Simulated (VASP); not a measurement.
# HfZn (Pm-3m) in VASP: notebook

The runs below take HfZn through single point, relaxation of volume and atoms at fixed shape, with r2SCAN.

All numbers are computed with VASP 6.6.1; they aren't measurements. Logs are shortened: lines on timing, memory, paths and dates and some standing lists are left out, and cuts for length are marked.

## (1) The cell of the first run

It takes space group Pm-3m (No. 221, cubic). Conventional cell: a = 3.278 Å, b = 3.278 Å, c = 3.278 Å, α = 90.00°, β = 90.00°, γ = 90.00°. Hf (site symmetry m-3m) has 8 Zn at 2.84 Å and 6 Hf at 3.28 Å within 3.7 Å. Within 3.7 Å of Zn (site symmetry m-3m) lie 8 Hf at 2.84 Å and 6 Zn at 3.28 Å.

## (2) Single point, r2SCAN

The input, POSCAR:

```
HfZn
1.0
    3.2783111522      0.0000000000      0.0000000000
    0.0000000000      3.2783111522      0.0000000000
    0.0000000000      0.0000000000      3.2783111522
Hf Zn
1 1
Direct
    0.5000000000      0.5000000000      0.5000000000
    0.0000000000      0.0000000000      0.0000000000
```

The input, INCAR.step1:

```
SYSTEM = HfZn
ALGO = Normal
EDIFF = 1E-4
ENCUT = 520
GGA = PE
ISMEAR = -1
LASPH = .TRUE.
LCHARG = .FALSE.
LREAL = .FALSE.
LWAVE = .TRUE.
NBANDS = 18
NELM = 60
PREC = Accurate
SIGMA = 0.05
```

The input, INCAR.step2:

```
SYSTEM = HfZn
ALGO = Normal
EDIFF = 1E-6
ENCUT = 520
ISIF = 2
ISMEAR = -1
ISTART = 1
LASPH = .TRUE.
LCHARG = .FALSE.
LMIXTAU = .TRUE.
LREAL = .FALSE.
LWAVE = .FALSE.
METAGGA = R2SCAN
NBANDS = 18
NELM = 60
PREC = Accurate
SIGMA = 0.05
```

The input, KPOINTS:

```
k-points
0
G
  6 6 6
  0 0 0
```

Potentials or basis: VASP PAW PBE potentials, release 64 (Hf_pv, Zn).

On the command line:

```sh
$ cat potpaw_PBE.64/Hf_pv/POTCAR potpaw_PBE.64/Zn/POTCAR > POTCAR
$ cp INCAR.step1 INCAR
$ mpirun -np 1 vasp_std > vasp.out
$ cp INCAR.step2 INCAR
$ mpirun -np 1 vasp_std > vasp.out
```

OUTCAR:

```text
SYSTEM = HfZn
   EDIFF = 1E-6
   ENCUT = 520
   ISIF = 2
   ISMEAR = -1
   ISTART = 1
   LASPH = .TRUE.
   LREAL = .FALSE.
   METAGGA = R2SCAN
   NELM = 60
   PREC = Accurate

 ion  position               nearest neighbor table
   1  0.500  0.500  0.500-   2 2.84   2 2.84   2 2.84   2 2.84   2 2.84   2 2.84   2 2.84   2 2.84

   2  0.000  0.000  0.000-   1 2.84   1 2.84   1 2.84   1 2.84   1 2.84   1 2.84   1 2.84   1 2.84

  LATTYP: Found a simple cubic cell.
 ALAT       =     3.2783111522

  Lattice vectors:

 A1 = (   3.2783111522,   0.0000000000,   0.0000000000)
 A2 = (   0.0000000000,   3.2783111522,   0.0000000000)
 A3 = (   0.0000000000,   0.0000000000,   3.2783111522)

Analysis of symmetry for initial positions (statically):
=====================================================================
 Subroutine PRICEL returns:
 Original cell was already a primitive cell.

 Routine SETGRP: Setting up the symmetry group for a
 simple cubic supercell.

 Subroutine GETGRP returns: Found 48 space group operations
 (whereof 48 operations were pure point group operations)
 out of a pool of 48 trial point group operations.

The static configuration has the point symmetry O_h .

Analysis of symmetry for dynamics (positions and initial velocities):
=====================================================================
 Subroutine PRICEL returns:
 Original cell was already a primitive cell.

 Routine SETGRP: Setting up the symmetry group for a
 simple cubic supercell.

 Subroutine GETGRP returns: Found 48 space group operations
 (whereof 48 operations were pure point group operations)
 out of a pool of 48 trial point group operations.

The dynamic configuration has the point symmetry O_h .

 Subroutine INISYM returns: Found 48 space group operations
 (whereof 48 operations are pure point group operations),
 and found     1 'primitive' translations

----------------------------------------------------------------------------------------

                                     Primitive cell

  volume of cell :      35.2331

  direct lattice vectors                    reciprocal lattice vectors
     3.278311152  0.000000000  0.000000000     0.305035109  0.000000000  0.000000000
     0.000000000  3.278311152  0.000000000     0.000000000  0.305035109  0.000000000
     0.000000000  0.000000000  3.278311152     0.000000000  0.000000000  0.305035109

  length of vectors
     3.278311152  3.278311152  3.278311152     0.305035109  0.305035109  0.305035109

  position of ions in fractional coordinates (direct lattice)
     0.500000000  0.500000000  0.500000000
     0.000000000  0.000000000  0.000000000

  ion indices of the primitive-cell ions
   primitive index   ion index
                 1           1
                 2           2

----------------------------------------------------------------------------------------

 KPOINTS: k-points

Automatic generation of k-mesh.
 Grid dimensions read from file:
 generate k-points for:    6    6    6

 Generating k-lattice:

  Cartesian coordinates                     Fractional coordinates (reciprocal lattice)
     0.050839185  0.000000000  0.000000000     0.166666667  0.000000000  0.000000000
     0.000000000  0.050839185  0.000000000     0.000000000  0.166666667  0.000000000
     0.000000000  0.000000000  0.050839185     0.000000000  0.000000000  0.166666667

  Length of vectors
     0.050839185  0.050839185  0.050839185

  Shift w.r.t. Gamma in fractional coordinates (k-lattice)
     0.000000000  0.000000000  0.000000000

 Subroutine IBZKPT returns following result:
 ===========================================

 Found     20 irreducible k-points:

 Following reciprocal coordinates:
            Coordinates               Weight
  0.000000  0.000000  0.000000      1.000000
  0.166667  0.000000  0.000000      6.000000
  0.333333  0.000000  0.000000      6.000000
  0.500000  0.000000  0.000000      3.000000
  0.166667  0.166667  0.000000     12.000000
  0.333333  0.166667  0.000000     24.000000
[... 12 lines left out ...]
  0.500000  0.500000  0.333333      6.000000
  0.500000  0.500000  0.500000      1.000000
   k-points           NKPTS =     20   k-points in BZ     NKDIM =     20   number of bands    NBANDS=     18
   number of dos      NEDOS =    301   number of ions     NIONS =      2
   total plane-waves  NPLWV =  13824
   dimension x,y,z NGX =    24 NGY =   24 NGZ =   24
   dimension x,y,z NGXF=    48 NGYF=   48 NGZF=   48
   ions per type =               1   1
   NGX,Y,Z   is equivalent  to a cutoff of  12.17, 12.17, 12.17 a.u.
   NGXF,Y,Z  is equivalent  to a cutoff of  24.34, 24.34, 24.34 a.u.
 SYSTEM =  HfZn
   PREC   = accura    normal or accurate (medium, high low for compatibility)
   ISTART =      1    job   : 0-new  1-cont  2-samecut
   ICHARG =      0    charge: 1-file 2-atom 10-const
   ISPIN  =      1    spin polarized calculation?
   LNONCOLLINEAR =      F non collinear calculations
   LSORBIT =      F    spin-orbit coupling
   LASPH  =      T    aspherical Exc in radial PAW
   ENCUT  =  520.0 eV  38.22 Ry    6.18 a.u.   6.10  6.10  6.10*2*pi/ulx,y,z
   NELM   =     60;   NELMIN=  2; NELMDL=  0     # of ELM steps
   EDIFF  = 0.1E-05   stopping-criterion for ELM
   LREAL  =      F    real-space projection
   EDIFFG = 0.1E-04   stopping-criterion for IOM
   NSW    =      0    number of steps for IOM
   IBRION =     -1    ionic relax: 0-MD 1-quasi-New 2-CG
   NFREE  =      0    steps in history (QN), initial steepest desc. (CG)
   ISIF   =      2    stress and relaxation
   ISYM   =      2    0-nonsym 1-usesym 2-fastsym
   POTIM  = 0.5000    time-step for ionic-motion
   TEBEG  =    0.0;   TEEND  =   0.0 temperature during run
   PSTRESS=    0.0 pullay stress
   NELECT =      22.0000    total number of electrons
   NUPDOWN=      -1.0000    fix difference up-down
   EMIN   =  10.00;   EMAX   =-10.00  energy-range for DOS
   EFERMI =   0.00;   METHOD = LEGACY
   ISMEAR =    -1;   SIGMA  =   0.05  broadening in eV -4-tet -1-fermi 0-gaus
   EFERMI_NEDOS =   21; number of points for ismear=-14 and -15
   IALGO  =     38    algorithm
   IMIX   =      4    mixing-type and parameters
     AMIX     =   0.40;   BMIX     =  1.00
     AMIX_MAG =   1.60;   BMIX_MAG =  1.00
  volume/ion in A,a.u.               =      17.62       118.88
  Fermi-wavevector in a.u.,A,eV,Ry     =   1.399262  2.644221 26.639292  1.957933
  Thomas-Fermi vector in A             =   2.522338
   LORBIT       =      0    0 simple, 1 ext, 2 COOP (PROOUT), +10 PAW based schemes
   METAGGA = R2SCAN    functional components
   LHFCALC =     F    Hartree Fock is set to
   AEXX    =    0.0000 exact exchange contribution
   IVDW    =     0    specifies the selected vdW correction
   LEPSILON=     F    determine dielectric tensor
   LRPA    =     F    only Hartree local field effects (RPA)
 non-spin polarized calculation
  energy-cutoff  :      520.00
  volume of cell :       35.23
 maximum number of plane-waves:       968
   NGX = 13   NGY = 13   NGZ = 13

 number of electron      21.9999986 magnetization

 Free energy of the ion-electron system (eV)
  ---------------------------------------------------
  ext. energy  EPLUGINS =         0.00000000
  ---------------------------------------------------
  free energy    TOTEN  =       -54.52295247 eV

  energy without entropy =      -54.51762199  energy(sigma->0) =      -54.52028723

 E-fermi :   4.2924     XC(G=0): -12.7474

 val. band max:        4.2314802626   @ k =   0.5000   0.1667   0.0000
 cond. band min:       4.4080493428   @ k =   0.5000   0.5000   0.1667
 fundamental gap:      0.1765690801
 Fermi energy:         4.2923890143

 k-point     1 :       0.0000    0.0000    0.0000
  band No.  band energies     occupation
      1     -27.4108      2.00000
      2     -27.4108      2.00000
      3     -27.4108      2.00000
      4      -5.0739      2.00000
      5      -3.4999      2.00000
      6      -3.4999      2.00000
[... 10 lines left out ...]
     17      10.0990      0.00000
     18      15.8350      0.00000

 k-point     2 :       0.1667    0.0000    0.0000
  band No.  band energies     occupation
      1     -27.4985      2.00000
      2     -27.4037      2.00000
      3     -27.4037      2.00000
      4      -4.5499      2.00000
      5      -3.4572      2.00000
      6      -3.4069      2.00000
[... 10 lines left out ...]
     17      12.0555      0.00000
     18      16.0036      0.00000

 k-point     3 :       0.3333    0.0000    0.0000
  band No.  band energies     occupation
      1     -27.6696      2.00000
      2     -27.3894      2.00000
      3     -27.3894      2.00000
      4      -3.3932      2.00000
      5      -3.3709      2.00000
      6      -3.1056      2.00000
[... 10 lines left out ...]
     17      14.6670      0.00000
     18      14.6670      0.00000

 k-point     4 :       0.5000    0.0000    0.0000
  band No.  band energies     occupation
      1     -27.7532      2.00000
      2     -27.3822      2.00000
      3     -27.3822      2.00000
      4      -3.3273      2.00000
      5      -3.2349      2.00000
      6      -3.1201      2.00000
[... 291 lines left out ...]
      4      -3.3522      2.00000
      5      -3.2475      2.00000
      6      -3.2464      2.00000
[... 10 lines left out ...]
     17      14.2814      0.00000
     18      15.0342      0.00000

 k-point    19 :       0.5000    0.5000    0.3333
  band No.  band energies     occupation
      1     -27.6752      2.00000
      2     -27.6752      2.00000
      3     -27.5887      2.00000
      4      -3.3294      2.00000
      5      -3.2623      2.00000
      6      -3.2623      2.00000
[... 10 lines left out ...]
     17      12.0581      0.00000
     18      16.0029      0.00000

 k-point    20 :       0.5000    0.5000    0.5000
  band No.  band energies     occupation
      1     -27.6655      2.00000
      2     -27.6655      2.00000
      3     -27.6655      2.00000
      4      -3.2693      2.00000
      5      -3.2693      2.00000
      6      -3.2693      2.00000
[... 10 lines left out ...]
     17      10.6590      0.00000
     18      14.5094      0.00000

------------------------ aborting loop because EDIFF is reached ----------------------------------------

  FORCE on cell =-STRESS in cart. coord.  units (eV):
  Direction    XX          YY          ZZ          XY          YZ          ZX
  --------------------------------------------------------------------------------------
  -------------------------------------------------------------------------------------
  Total       -0.0780304     -0.0780304     -0.0780304     -0.0000000     -0.0000000     -0.0000000
  in kB       -3.5483287     -3.5483287     -3.5483287     -0.0000000     -0.0000000     -0.0000000
  external PRESSURE =      -3.5483287 kB  Pullay stress =       0.0000000 kB

 VOLUME and BASIS-vectors are now :
 -----------------------------------------------------------------------------
  energy-cutoff  :      520.00
  volume of cell :       35.23
      direct lattice vectors                 reciprocal lattice vectors
     3.278311152  0.000000000  0.000000000     0.305035109  0.000000000  0.000000000
     0.000000000  3.278311152  0.000000000     0.000000000  0.305035109  0.000000000
     0.000000000  0.000000000  3.278311152     0.000000000  0.000000000  0.305035109

 POSITION                                       TOTAL-FORCE (eV/Angst)
 -----------------------------------------------------------------------------------
      1.63916      1.63916      1.63916         0.000000      0.000000      0.000000
      0.00000      0.00000      0.00000         0.000000      0.000000      0.000000
 -----------------------------------------------------------------------------------
    total drift:                                0.000000      0.000000     -0.000000

  FREE ENERGIE OF THE ION-ELECTRON SYSTEM (eV)
  ---------------------------------------------------
  free  energy   TOTEN  =       -54.5229524718 eV

  energy  without entropy=      -54.5176219856  energy(sigma->0) =      -54.52028723
```

It took 17 s on 1 thread of Intel Xeon 6975P-C (Granite Rapids), shared host; peak memory 0.15 GiB.

Results:

| Property | Result |
| --- | --- |
| Free energy | -54.5230 eV |
| Pressure | -0.4 GPa |
| Band gap on the k mesh | zero (bands 11 and 12 overlap by 0.67 eV) |

Levels at points of the mesh, in eV from the Fermi level:
```
           k point  band 8  band 9  band 10  band 11  band 12  band 13  band 14  band 15
(0.00, 0.00, 0.00)   -7.35   -7.35    -0.81    -0.81     4.64     4.64     4.64     5.81
(0.50, 0.00, 0.00)   -7.31   -5.33    -4.84    -0.44     1.19     1.19     4.74     6.19
(0.50, 0.50, 0.00)   -7.14   -4.62    -0.84    -0.84    -0.73     2.85     2.85     6.19
(0.50, 0.50, 0.50)   -7.13   -2.94    -2.94    -2.94     0.81     5.67     5.67     5.67
```

Caveat: the PAW data sets were made with another functional, which shifts forces and pressure a little; spin-orbit coupling is left out, which moves the levels of the heavy elements.

## (3) Relaxation of volume and atoms at fixed shape, r2SCAN

This run uses another cell than the first one, of 17.56 Å³/atom.

The input, POSCAR:

```
HfZn
1.0
    3.2751000000      0.0000000000      0.0000000000
    0.0000000000      3.2751000000      0.0000000000
    0.0000000000      0.0000000000      3.2751000000
Hf Zn
1 1
Direct
    0.5000000000      0.5000000000      0.5000000000
    0.0000000000      0.0000000000      0.0000000000
```

The input, INCAR.step1:

```
PREC = Accurate
ENCUT = 600
ISMEAR = -1
SIGMA = 0.05
LREAL = F
LASPH = T
NELM = 60
GGA = PE
ALGO = Normal
EDIFF = 1E-4
LWAVE = T
LCHARG = F
```

The input, INCAR.step2:

```
PREC = Accurate
ENCUT = 600
EDIFF = 1E-6
ISMEAR = -1
SIGMA = 0.05
LREAL = F
LASPH = T
NELM = 60
ALGO = Normal
ISIF = 8
LWAVE = F
LCHARG = F
METAGGA = R2SCAN
LMIXTAU = T
IBRION = 2
NSW = 80
EDIFFG = -0.03
ISTART = 1
```

The input, KPOINTS:

```
Automatic mesh
0
Gamma
  6 6 6
```

Potentials or basis: VASP PAW PBE potentials, release 64 (Hf_pv, Zn).

On the command line:

```sh
$ cat potpaw_PBE.64/Hf_pv/POTCAR potpaw_PBE.64/Zn/POTCAR > POTCAR
$ cp INCAR.step1 INCAR
$ mpirun -np 1 vasp_std > vasp.out
$ cp INCAR.step2 INCAR
$ mpirun -np 1 vasp_std > vasp.out
```

It took 27 s on 1 thread of Intel Xeon 6975P-C (Granite Rapids), shared host; peak memory 0.17 GiB.

Results (log left out):

```yaml
Free_energy: -54.5234 eV
Pressure_after_relaxing: -0.1 GPa
Band_gap_on_the_k_mesh: zero (bands 11 and 12 overlap by 0.67 eV)
```

Final structure:
```
Hf Zn
1.0
     3.27510    0.00000    0.00000
     0.00000    3.27510    0.00000
     0.00000    0.00000    3.27510
Hf Zn
1 1
Cartesian
  1.6376 1.6376 1.6376
  0.0000 0.0000 0.0000
```

Levels at points of the mesh, in eV from the Fermi level:
| k point | band 9 | band 10 | band 11 | band 12 | band 13 | band 14 |
| --- | --- | --- | --- | --- | --- | --- |
| (0.00, 0.00, 0.00) | -7.36 | -0.81 | -0.81 | 4.66 | 4.66 | 4.66 |
| (0.50, 0.00, 0.00) | -5.34 | -4.84 | -0.44 | 1.19 | 1.19 | 4.75 |
| (0.50, 0.50, 0.00) | -4.62 | -0.84 | -0.84 | -0.73 | 2.86 | 2.86 |
| (0.50, 0.50, 0.50) | -2.95 | -2.95 | -2.95 | 0.82 | 5.69 | 5.69 |

Caveat: the relaxation stopped at its first step, so nothing moved; the PAW data sets were made with another functional, which shifts forces and pressure a little; spin-orbit coupling is left out, which moves the levels of the heavy elements.

The gap in the log of VASP goes by the Fermi energy; the results here count the filled bands.